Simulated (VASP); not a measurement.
# CaHN (I4mm) in VASP: a series of runs, part 2 of 2

VASP 6.6.1.

## (5) Single point, r2SCAN

This run uses another cell than the first one, of 11.70 Å³/atom, 1.047 times its volume.

The input, POSCAR:

```
CaHN
1.0
    3.5222187378      0.0000000000      0.0000000000
    0.0000000000      3.5222187378      0.0000000000
    0.0000000000      0.0000000000      5.6580065065
Ca H N
2 2 2
Direct
    0.0000000000      0.0000000000      0.0522402275
    0.5000000000      0.5000000000      0.5522402275
    0.5000000000      0.5000000000      0.1397477056
    0.0000000000      0.0000000000      0.6397477056
    0.0000000000      0.0000000000      0.4580130669
    0.5000000000      0.5000000000      0.9580130669
```

The input, INCAR.step1:

```
PREC = Accurate
ENCUT = 520
ISMEAR = 0
SIGMA = 0.02
LREAL = False
LASPH = True
NELM = 100
NBANDS = 25
GGA = PE
ALGO = Normal
EDIFF = 1E-4
LWAVE = True
LCHARG = False
```

The input, INCAR.step2:

```
PREC = Accurate
ENCUT = 520
EDIFF = 1E-6
ISMEAR = 0
SIGMA = 0.02
LREAL = False
LASPH = True
NELM = 100
ALGO = Normal
ISIF = 2
LWAVE = False
LCHARG = False
METAGGA = R2SCAN
LMIXTAU = True
NBANDS = 25
ISTART = 1
```

The input, KPOINTS:

```
Automatic mesh
0
Gamma
  6 6 4
```

Run with:

```bash
> cat potpaw_PBE.64/Ca_sv/POTCAR potpaw_PBE.64/H/POTCAR potpaw_PBE.64/N/POTCAR > POTCAR
> cp INCAR.step1 INCAR
> mpirun -np 1 vasp_std > vasp.out
> cp INCAR.step2 INCAR
> mpirun -np 1 vasp_std > vasp.out
```

Wall time 2.3 min (1 thread of Intel Xeon Platinum 8259CL at 2.50GHz (Skylake/Cascade Lake), shared host); peak memory 0.21 GiB.

Results (log left out):

```
Free energy            : -44.5960 eV
Pressure               : 0.7 GPa
Largest force          : 0.096 eV/Å
Band gap on the k mesh : 2.76 eV
```

Forces on the atoms (eV/Å):
```
Ca   0.000  0.000 -0.045
Ca   0.000  0.000 -0.045
H    0.000  0.000  0.096
H    0.000  0.000  0.096
N    0.000  0.000 -0.051
N    0.000  0.000 -0.051
```

Stress tensor (GPa, compression positive):
```
0.46 0.00 0.00
0.00 0.46 0.00
0.00 0.00 1.09
```

Levels at points of the mesh, in eV from the valence-band top:
```tsv
k point	band 13	band 14	band 15	band 16	band 17	band 18	band 19	band 20
(0.00, 0.00, 0.00)	-0.15	-0.15	0.00	0.00	2.76	3.30	4.93	5.28
(0.50, 0.00, 0.00)	-2.25	-2.25	-0.80	-0.80	3.87	3.87	6.07	6.07
(0.50, 0.50, 0.00)	-1.57	-1.57	-1.08	-1.08	3.81	3.81	5.03	5.03
(0.00, 0.00, 0.50)	-0.12	-0.12	-0.12	-0.12	3.99	3.99	4.94	4.94
(0.50, 0.00, 0.50)	-2.03	-2.03	-0.85	-0.85	4.89	4.89	6.31	6.31
(0.50, 0.50, 0.50)	-1.40	-1.40	-1.40	-1.40	5.55	5.55	5.55	5.55
```

Caveat: the PAW data sets were made with another functional, which shifts forces and pressure a little. r2SCAN opens gaps a little over a GGA but as a rule still falls short of measured ones.

## (6) Single point, r2SCAN (strain along c alone, the other axes held: +1.5 %, then relaxed in part)

The input, POSCAR:

```
CaHN
1.0
    3.5222187378      0.0000000000      0.0000000000
    0.0000000000      3.5222187378      0.0000000000
    0.0000000000      0.0000000000      5.7428766040
Ca H N
2 2 2
Direct
    0.0000000000      0.0000000000      0.0543849772
    0.5000000000      0.5000000000      0.5543849772
    0.5000000000      0.5000000000      0.1375563713
    0.0000000000      0.0000000000      0.6375563713
    0.0000000000      0.0000000000      0.4580596514
    0.5000000000      0.5000000000      0.9580596514
```

The input, INCAR.step1:

```
PREC     = Accurate       # precision mode
ENCUT    = 520            # plane-wave cutoff, eV
ISMEAR   = 0              # smearing method
SIGMA    = 0.02           # smearing width, eV
LREAL    = False          # projectors in reciprocal space
LASPH    = True           # aspherical terms in the spheres
NELM     = 80             # most SCF steps
NBANDS   = 25             # bands
GGA      = PE             # functional
ALGO     = Normal         # electronic algorithm
EDIFF    = 1E-4           # SCF threshold, eV
LWAVE    = True           # write WAVECAR
LCHARG   = False          # write CHGCAR
```

The input, INCAR.step2:

```
PREC     = Accurate       # precision mode
ENCUT    = 520            # plane-wave cutoff, eV
EDIFF    = 1E-6           # SCF threshold, eV
ISMEAR   = 0              # smearing method
SIGMA    = 0.02           # smearing width, eV
LREAL    = False          # projectors in reciprocal space
LASPH    = True           # aspherical terms in the spheres
NELM     = 80             # most SCF steps
ALGO     = Normal         # electronic algorithm
ISIF     = 2              # what is computed and relaxed
LWAVE    = False          # write WAVECAR
LCHARG   = True           # write CHGCAR
METAGGA  = R2SCAN         # meta-GGA
LMIXTAU  = True         
LELF     = True           # ELF
LVHAR    = True         
NBANDS   = 25             # bands
ISTART   = 1
```

The input, KPOINTS:

```
regular mesh
0
Gamma
  6 6 4
```

Potentials or basis: VASP PAW PBE potentials, release 64 (Ca_sv, H, N).

Run with:

```bash
> cat potpaw_PBE.64/Ca_sv/POTCAR potpaw_PBE.64/H/POTCAR potpaw_PBE.64/N/POTCAR > POTCAR
> cp INCAR.step1 INCAR
> mpirun -np 1 vasp_std > vasp.out
> cp INCAR.step2 INCAR
> mpirun -np 1 vasp_std > vasp.out
```

It took 3 min on 1 thread of Intel Xeon Platinum 8259CL at 2.50GHz (Skylake/Cascade Lake), shared host; peak memory 0.22 GiB.

Results (log left out):

| Item | Value |
| --- | --- |
| Free energy | -44.5922 eV |
| Pressure | -0.4 GPa |
| Largest force | 0.091 eV/Å |
| Band gap on the k mesh | 2.64 eV |

Forces in eV/Å, atoms in the order of the input:
```
Ca   0.000  0.000 -0.044
Ca   0.000  0.000 -0.044
H    0.000  0.000  0.091
H    0.000  0.000  0.091
N    0.000  0.000 -0.046
N    0.000  0.000 -0.046
```

Stress tensor (GPa, compression positive):
```
 0.07  0.00  0.00
 0.00  0.07  0.00
 0.00  0.00 -1.48
```

Levels at points of the mesh, in eV from the valence-band top:
```
           k point  band 14  band 15  band 16  band 17  band 18  band 19
(0.00, 0.00, 0.00)    -0.13     0.00     0.00     2.64     3.31     4.84
(0.50, 0.00, 0.00)    -2.25    -0.78    -0.78     3.79     3.79     6.04
(0.50, 0.50, 0.00)    -1.55    -1.11    -1.11     3.85     3.85     4.95
(0.00, 0.00, 0.50)    -0.10    -0.10    -0.10     3.97     3.97     4.82
(0.50, 0.00, 0.50)    -2.02    -0.82    -0.82     4.74     4.74     6.25
(0.50, 0.50, 0.50)    -1.39    -1.39    -1.39     5.49     5.49     5.49
```

Caveat: the cell differs from its parent crystal (strain along c alone, the other axes held: +1.5 %, then relaxed in part); the PAW data sets were made with another functional, which shifts forces and pressure a little.

## (7) Overview

```csv
cell,gap on the mesh (eV),pressure (GPa),largest force (eV/Å)
"a = 3.522, b = 3.522, c = 5.403 Å, 6 atoms",3.20,4.9,0.10
"a = 3.522, b = 3.522, c = 5.488 Å, 6 atoms",3.04,3.3,0.10
"a = 3.522, b = 3.522, c = 5.573 Å, 6 atoms",2.89,1.9,0.10
"a = 3.522, b = 3.522, c = 5.658 Å, 6 atoms",2.76,0.7,0.10
"a = 3.522, b = 3.522, c = 5.743 Å, 6 atoms",2.64,-0.4,0.09
```

Alike in all rows: task single point; level r2SCAN; potentials or basis VASP PAW PBE potentials, release 64 (Ca_sv, H, N); no spin polarisation; k mesh 6 × 6 × 4; cutoff (eV) 520; smearing gaussian 0.02 eV.

Caveats: the PAW data sets were made with another functional, which shifts forces and pressure a little.

Total energies depend on the potentials used, so only differences within one code and one set of settings carry meaning.
